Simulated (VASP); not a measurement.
# CaZn3 (Pm-3m) in VASP: further runs

One crystal, CaZn3, is run at these levels: r2SCAN; tasks: single point.

Program: VASP 6.6.1. These are calculated values, not measurements. Logs are shortened: lines on timing, memory, paths and dates and some standing lists are left out, and cuts for length are marked.

## Step 1: The structure

It takes space group Pm-3m (No. 221, cubic). Conventional cell: a = 4.335 Å, b = 4.335 Å, c = 4.335 Å, α = 90.00°, β = 90.00°, γ = 90.00°. Around Ca (site symmetry m-3m) lie 12 Zn at 3.07 Å. Around Zn (site symmetry 4/mmm) lie 4 Ca at 3.07 Å and 8 Zn at 3.07 Å.

The cell comes from a database or a generator and needn't be the stable form of this composition.

## Step 2: Single point, r2SCAN

POSCAR reads:

```
CaZn3
1.0
    4.3348360000      0.0000000000      0.0000000000
    0.0000000000      4.3348360000      0.0000000000
    0.0000000000      0.0000000000      4.3348360000
Ca Zn
1 3
Direct
    0.0000000000      0.0000000000      0.0000000000
    0.5000000000      0.5000000000      0.0000000000
    0.5000000000      0.0000000000      0.5000000000
    0.0000000000      0.5000000000      0.5000000000
```

INCAR.step1 reads:

```
SYSTEM = CaZn3
ALGO     = Normal         ! electronic algorithm
EDIFF    = 1E-4           ! SCF threshold, eV
ENCUT    = 520            ! plane-wave cutoff, eV
GGA      = PE             ! functional
ISMEAR   = -1             ! smearing method
LASPH    = .TRUE.         ! aspherical terms in the spheres
LCHARG   = .FALSE.        ! write CHGCAR
LREAL    = .FALSE.        ! projectors in reciprocal space
LWAVE    = .TRUE.         ! write WAVECAR
NBANDS   = 31             ! bands
NELM     = 100            ! most SCF steps
PREC     = Accurate       ! precision mode
SIGMA    = 0.1            ! smearing width, eV
```

INCAR.step2 reads:

```
SYSTEM = CaZn3
ALGO     = Normal         ! electronic algorithm
EDIFF    = 1E-7           ! SCF threshold, eV
ENCUT    = 520            ! plane-wave cutoff, eV
ISIF     = 2              ! what is computed and relaxed
ISMEAR   = -1             ! smearing method
ISTART   = 1            
LASPH    = .TRUE.         ! aspherical terms in the spheres
LCHARG   = .FALSE.        ! write CHGCAR
LMIXTAU  = .TRUE.       
LREAL    = .FALSE.        ! projectors in reciprocal space
LWAVE    = .FALSE.        ! write WAVECAR
METAGGA  = R2SCAN         ! meta-GGA
NBANDS   = 31             ! bands
NELM     = 100            ! most SCF steps
PREC     = Accurate       ! precision mode
SIGMA    = 0.1            ! smearing width, eV
```

KPOINTS reads:

```
k-points
0
G
  5 5 5
  0 0 0
```

Potentials or basis: VASP PAW PBE potentials, release 64 (Ca_sv, Zn).

Run with:

```bash
> cat potpaw_PBE.64/Ca_sv/POTCAR potpaw_PBE.64/Zn/POTCAR > POTCAR
> cp INCAR.step1 INCAR
> mpirun -np 1 vasp_std > vasp.out
> cp INCAR.step2 INCAR
> mpirun -np 1 vasp_std > vasp.out
```

OUTCAR:

```text
SYSTEM = CaZn3
   EDIFF = 1E-7
   ENCUT = 520
   ISIF = 2
   ISMEAR = -1
   ISTART = 1
   LASPH = .TRUE.
   LREAL = .FALSE.
   METAGGA = R2SCAN
   NELM = 100
   PREC = Accurate

 ion  position               nearest neighbor table
   1  0.000  0.000  0.000-   2 3.07   3 3.07   4 3.07   3 3.07   4 3.07   2 3.07   4 3.07   4 3.07
                             2 3.07   3 3.07   3 3.07   2 3.07
   2  0.500  0.500  0.000-   1 3.07   1 3.07   1 3.07   1 3.07
   3  0.500  0.000  0.500-   1 3.07   1 3.07   1 3.07   1 3.07
   4  0.000  0.500  0.500-   1 3.07   1 3.07   1 3.07   1 3.07

  LATTYP: Found a simple cubic cell.
 ALAT       =     4.3348360000

  Lattice vectors:

 A1 = (   4.3348360000,   0.0000000000,   0.0000000000)
 A2 = (   0.0000000000,   4.3348360000,   0.0000000000)
 A3 = (   0.0000000000,   0.0000000000,   4.3348360000)

Analysis of symmetry for initial positions (statically):
=====================================================================
 Subroutine PRICEL returns:
 Original cell was already a primitive cell.

 Routine SETGRP: Setting up the symmetry group for a
 simple cubic supercell.

 Subroutine GETGRP returns: Found 48 space group operations
 (whereof 48 operations were pure point group operations)
 out of a pool of 48 trial point group operations.

The static configuration has the point symmetry O_h .

Analysis of symmetry for dynamics (positions and initial velocities):
=====================================================================
 Subroutine PRICEL returns:
 Original cell was already a primitive cell.

 Routine SETGRP: Setting up the symmetry group for a
 simple cubic supercell.

 Subroutine GETGRP returns: Found 48 space group operations
 (whereof 48 operations were pure point group operations)
 out of a pool of 48 trial point group operations.

The dynamic configuration has the point symmetry O_h .

 Subroutine INISYM returns: Found 48 space group operations
 (whereof 48 operations are pure point group operations),
 and found     1 'primitive' translations

----------------------------------------------------------------------------------------

                                     Primitive cell

  volume of cell :      81.4550

  direct lattice vectors                    reciprocal lattice vectors
     4.334836000  0.000000000  0.000000000     0.230689235  0.000000000  0.000000000
     0.000000000  4.334836000  0.000000000     0.000000000  0.230689235  0.000000000
     0.000000000  0.000000000  4.334836000     0.000000000  0.000000000  0.230689235

  length of vectors
     4.334836000  4.334836000  4.334836000     0.230689235  0.230689235  0.230689235

  position of ions in fractional coordinates (direct lattice)
     0.000000000  0.000000000  0.000000000
     0.500000000  0.500000000  0.000000000
     0.500000000  0.000000000  0.500000000
     0.000000000  0.500000000  0.500000000

  ion indices of the primitive-cell ions
   primitive index   ion index
                 1           1
                 2           2
                 3           3
                 4           4

----------------------------------------------------------------------------------------

 KPOINTS: k-points

Automatic generation of k-mesh.
 Grid dimensions read from file:
 generate k-points for:    5    5    5

 Generating k-lattice:

  Cartesian coordinates                     Fractional coordinates (reciprocal lattice)
     0.046137847  0.000000000  0.000000000     0.200000000  0.000000000  0.000000000
     0.000000000  0.046137847  0.000000000     0.000000000  0.200000000  0.000000000
     0.000000000  0.000000000  0.046137847     0.000000000  0.000000000  0.200000000

  Length of vectors
     0.046137847  0.046137847  0.046137847

  Shift w.r.t. Gamma in fractional coordinates (k-lattice)
     0.000000000  0.000000000  0.000000000

 Subroutine IBZKPT returns following result:
 ===========================================

 Found     10 irreducible k-points:

 Following reciprocal coordinates:
            Coordinates               Weight
  0.000000  0.000000  0.000000      1.000000
  0.200000  0.000000  0.000000      6.000000
  0.400000  0.000000  0.000000      6.000000
  0.200000  0.200000  0.000000     12.000000
  0.400000  0.200000  0.000000     24.000000
  0.400000  0.400000  0.000000     12.000000
  0.200000  0.200000  0.200000      8.000000
  0.400000  0.200000  0.200000     24.000000
  0.400000  0.400000  0.200000     24.000000
  0.400000  0.400000  0.400000      8.000000
   k-points           NKPTS =     10   k-points in BZ     NKDIM =     10   number of bands    NBANDS=     31
   number of dos      NEDOS =    301   number of ions     NIONS =      4
   total plane-waves  NPLWV =  32768
   dimension x,y,z NGX =    32 NGY =   32 NGZ =   32
   dimension x,y,z NGXF=    64 NGYF=   64 NGZF=   64
   ions per type =               1   3
   NGX,Y,Z   is equivalent  to a cutoff of  12.27, 12.27, 12.27 a.u.
   NGXF,Y,Z  is equivalent  to a cutoff of  24.54, 24.54, 24.54 a.u.
 SYSTEM =  CaZn3
   PREC   = accura    normal or accurate (medium, high low for compatibility)
   ISTART =      1    job   : 0-new  1-cont  2-samecut
   ICHARG =      0    charge: 1-file 2-atom 10-const
   ISPIN  =      1    spin polarized calculation?
   LNONCOLLINEAR =      F non collinear calculations
   LSORBIT =      F    spin-orbit coupling
   LASPH  =      T    aspherical Exc in radial PAW
   ENCUT  =  520.0 eV  38.22 Ry    6.18 a.u.   8.06  8.06  8.06*2*pi/ulx,y,z
   NELM   =    100;   NELMIN=  2; NELMDL=  0     # of ELM steps
   EDIFF  = 0.1E-06   stopping-criterion for ELM
   LREAL  =      F    real-space projection
   EDIFFG = 0.1E-05   stopping-criterion for IOM
   NSW    =      0    number of steps for IOM
   IBRION =     -1    ionic relax: 0-MD 1-quasi-New 2-CG
   NFREE  =      0    steps in history (QN), initial steepest desc. (CG)
   ISIF   =      2    stress and relaxation
   ISYM   =      2    0-nonsym 1-usesym 2-fastsym
   POTIM  = 0.5000    time-step for ionic-motion
   TEBEG  =    0.0;   TEEND  =   0.0 temperature during run
   PSTRESS=    0.0 pullay stress
   NELECT =      46.0000    total number of electrons
   NUPDOWN=      -1.0000    fix difference up-down
   EMIN   =  10.00;   EMAX   =-10.00  energy-range for DOS
   EFERMI =   0.00;   METHOD = LEGACY
   ISMEAR =    -1;   SIGMA  =   0.10  broadening in eV -4-tet -1-fermi 0-gaus
   EFERMI_NEDOS =   21; number of points for ismear=-14 and -15
   IALGO  =     38    algorithm
   IMIX   =      4    mixing-type and parameters
     AMIX     =   0.40;   BMIX     =  1.00
     AMIX_MAG =   1.60;   BMIX_MAG =  1.00
  volume/ion in A,a.u.               =      20.36       137.42
  Fermi-wavevector in a.u.,A,eV,Ry     =   1.353178  2.557135 24.913483  1.831089
  Thomas-Fermi vector in A             =   2.480455
   LORBIT       =      0    0 simple, 1 ext, 2 COOP (PROOUT), +10 PAW based schemes
   METAGGA = R2SCAN    functional components
   LHFCALC =     F    Hartree Fock is set to
   AEXX    =    0.0000 exact exchange contribution
   IVDW    =     0    specifies the selected vdW correction
   LEPSILON=     F    determine dielectric tensor
   LRPA    =     F    only Hartree local field effects (RPA)
 non-spin polarized calculation
  energy-cutoff  :      520.00
  volume of cell :       81.46
 maximum number of plane-waves:      2221
   NGX = 17   NGY = 17   NGZ = 17

 number of electron      46.0000029 magnetization

 Free energy of the ion-electron system (eV)
  ---------------------------------------------------
  ext. energy  EPLUGINS =         0.00000000
  ---------------------------------------------------
  free energy    TOTEN  =       -33.95050103 eV

  energy without entropy =      -33.87699187  energy(sigma->0) =      -33.91374645

 E-fermi :   2.4389     XC(G=0): -11.0015

 val. band max:        2.3782409273   @ k =   0.4000   0.4000   0.4000
 cond. band min:       2.5325096584   @ k =   0.4000   0.2000   0.2000
 fundamental gap:      0.1542687311
 Fermi energy:         2.4388975765

 k-point     1 :       0.0000    0.0000    0.0000
  band No.  band energies     occupation
      1     -40.1200      2.00000
      2     -20.2975      2.00000
      3     -20.2975      2.00000
      4     -20.2975      2.00000
      5      -5.8671      2.00000
      6      -5.3077      2.00000
[... 23 lines left out ...]
     30       8.4393      0.00000
     31       8.4393      0.00000

 k-point     2 :       0.2000    0.0000    0.0000
  band No.  band energies     occupation
      1     -40.1195      2.00000
      2     -20.3128      2.00000
      3     -20.2968      2.00000
      4     -20.2968      2.00000
      5      -5.5317      2.00000
      6      -5.2856      2.00000
[... 23 lines left out ...]
     30       8.2061      0.00000
     31       9.3720      0.00000

 k-point     3 :       0.4000    0.0000    0.0000
  band No.  band energies     occupation
      1     -40.1186      2.00000
      2     -20.3372      2.00000
      3     -20.2957      2.00000
      4     -20.2957      2.00000
      5      -5.2416      2.00000
      6      -5.2416      2.00000
[... 23 lines left out ...]
     30       7.7722      0.00000
     31       8.9635      0.00000

 k-point     4 :       0.2000    0.2000    0.0000
  band No.  band energies     occupation
      1     -40.1189      2.00000
      2     -20.3126      2.00000
      3     -20.3103      2.00000
      4     -20.2961      2.00000
      5      -5.3193      2.00000
      6      -5.2582      2.00000
[... 159 lines left out ...]
     30       7.5097      0.00000
     31       9.1519      0.00000

 k-point     9 :       0.4000    0.4000    0.2000
  band No.  band energies     occupation
      1     -40.1168      2.00000
      2     -20.3295      2.00000
      3     -20.3286      2.00000
      4     -20.3058      2.00000
      5      -5.2398      2.00000
      6      -5.1908      2.00000
[... 23 lines left out ...]
     30       8.3255      0.00000
     31       8.5119      0.00000

 k-point    10 :       0.4000    0.4000    0.4000
  band No.  band energies     occupation
      1     -40.1160      2.00000
      2     -20.3263      2.00000
      3     -20.3251      2.00000
      4     -20.3251      2.00000
      5      -5.2928      2.00000
      6      -5.2699      2.00000
[... 23 lines left out ...]
     30       8.5379      0.00000
     31       8.5379      0.00000

------------------------ aborting loop because EDIFF is reached ----------------------------------------

  FORCE on cell =-STRESS in cart. coord.  units (eV):
  Direction    XX          YY          ZZ          XY          YZ          ZX
  --------------------------------------------------------------------------------------
  -------------------------------------------------------------------------------------
  Total       -0.7954427     -0.7954427     -0.7954427     -0.0000000     -0.0000000      0.0000000
  in kB      -15.6459329    -15.6459329    -15.6459329     -0.0000000     -0.0000000      0.0000000
  external PRESSURE =     -15.6459329 kB  Pullay stress =       0.0000000 kB

 VOLUME and BASIS-vectors are now :
 -----------------------------------------------------------------------------
  energy-cutoff  :      520.00
  volume of cell :       81.46
      direct lattice vectors                 reciprocal lattice vectors
     4.334836000  0.000000000  0.000000000     0.230689235  0.000000000  0.000000000
     0.000000000  4.334836000  0.000000000     0.000000000  0.230689235  0.000000000
     0.000000000  0.000000000  4.334836000     0.000000000  0.000000000  0.230689235

 POSITION                                       TOTAL-FORCE (eV/Angst)
 -----------------------------------------------------------------------------------
      0.00000      0.00000      0.00000         0.000000      0.000000      0.000000
      2.16742      2.16742      0.00000         0.000000      0.000000      0.000000
      2.16742      0.00000      2.16742         0.000000      0.000000      0.000000
      0.00000      2.16742      2.16742         0.000000      0.000000      0.000000
 -----------------------------------------------------------------------------------
    total drift:                                0.000000     -0.000000     -0.000000

  FREE ENERGIE OF THE ION-ELECTRON SYSTEM (eV)
  ---------------------------------------------------
  free  energy   TOTEN  =       -33.9505010319 eV

  energy  without entropy=      -33.8769918735  energy(sigma->0) =      -33.91374645
```

Run time: 74 s. Hardware: 1 thread of AMD EPYC 7R13 (Zen 3), shared host; peak memory 0.16 GiB.

Results:

- Free energy: -33.9505 eV
- Pressure: -1.6 GPa
- Band gap on the k mesh: none (metal or under the smearing width)

Levels at points of the mesh, in eV from the Fermi level:
| k point | band 18 | band 19 | band 20 | band 21 | band 22 | band 23 | band 24 | band 25 | band 26 | band 27 |
| --- | --- | --- | --- | --- | --- | --- | --- | --- | --- | --- |
| (0.00, 0.00, 0.00) | -7.05 | -7.05 | -7.05 | -0.69 | -0.69 | 0.09 | 0.09 | 0.09 | 4.13 | 4.13 |

Caveat: the PAW data sets were made with another functional, which shifts forces and pressure a little.

## Step 3: Single point, r2SCAN

POSCAR is that of step 2.

INCAR.step1 reads:

```
PREC = Accurate
ENCUT = 520
ISMEAR = -1
SIGMA = 0.1
LREAL = False
LASPH = True
NELM = 100
NBANDS = 31
GGA = PE
ALGO = Normal
EDIFF = 1E-4
LWAVE = True
LCHARG = False
```

INCAR.step2 reads:

```
PREC = Accurate
ENCUT = 520
EDIFF = 1E-6
ISMEAR = -1
SIGMA = 0.1
LREAL = False
LASPH = True
NELM = 100
ALGO = Normal
ISIF = 2
LWAVE = False
LCHARG = False
METAGGA = R2SCAN
LMIXTAU = True
NBANDS = 31
ISTART = 1
```

KPOINTS reads:

```
Automatic mesh
0
Gamma
  5 5 5
```

Potentials or basis: VASP PAW PBE potentials, release 64 (Ca_sv, Zn).

Run with:

```bash
> cat potpaw_PBE.64/Ca_sv/POTCAR potpaw_PBE.64/Zn/POTCAR > POTCAR
> cp INCAR.step1 INCAR
> mpirun -np 1 vasp_std > vasp.out
> cp INCAR.step2 INCAR
> mpirun -np 1 vasp_std > vasp.out
```

It took 67 s on 1 thread of AMD EPYC 7R13 (Zen 3), shared host; peak memory 0.16 GiB.

Results (log left out):

| Quantity | Value |
| --- | --- |
| Free energy | -33.9505 eV |
| Pressure | -1.6 GPa |
| Band gap on the k mesh | none (metal or under the smearing width) |

Levels at points of the mesh, in eV from the Fermi level:
```tsv
k point	band 18	band 19	band 20	band 21	band 22	band 23	band 24	band 25	band 26	band 27
(0.00, 0.00, 0.00)	-7.05	-7.05	-7.05	-0.69	-0.69	0.09	0.09	0.09	4.13	4.13
```

Caveat: the PAW data sets were made with another functional, which shifts forces and pressure a little.
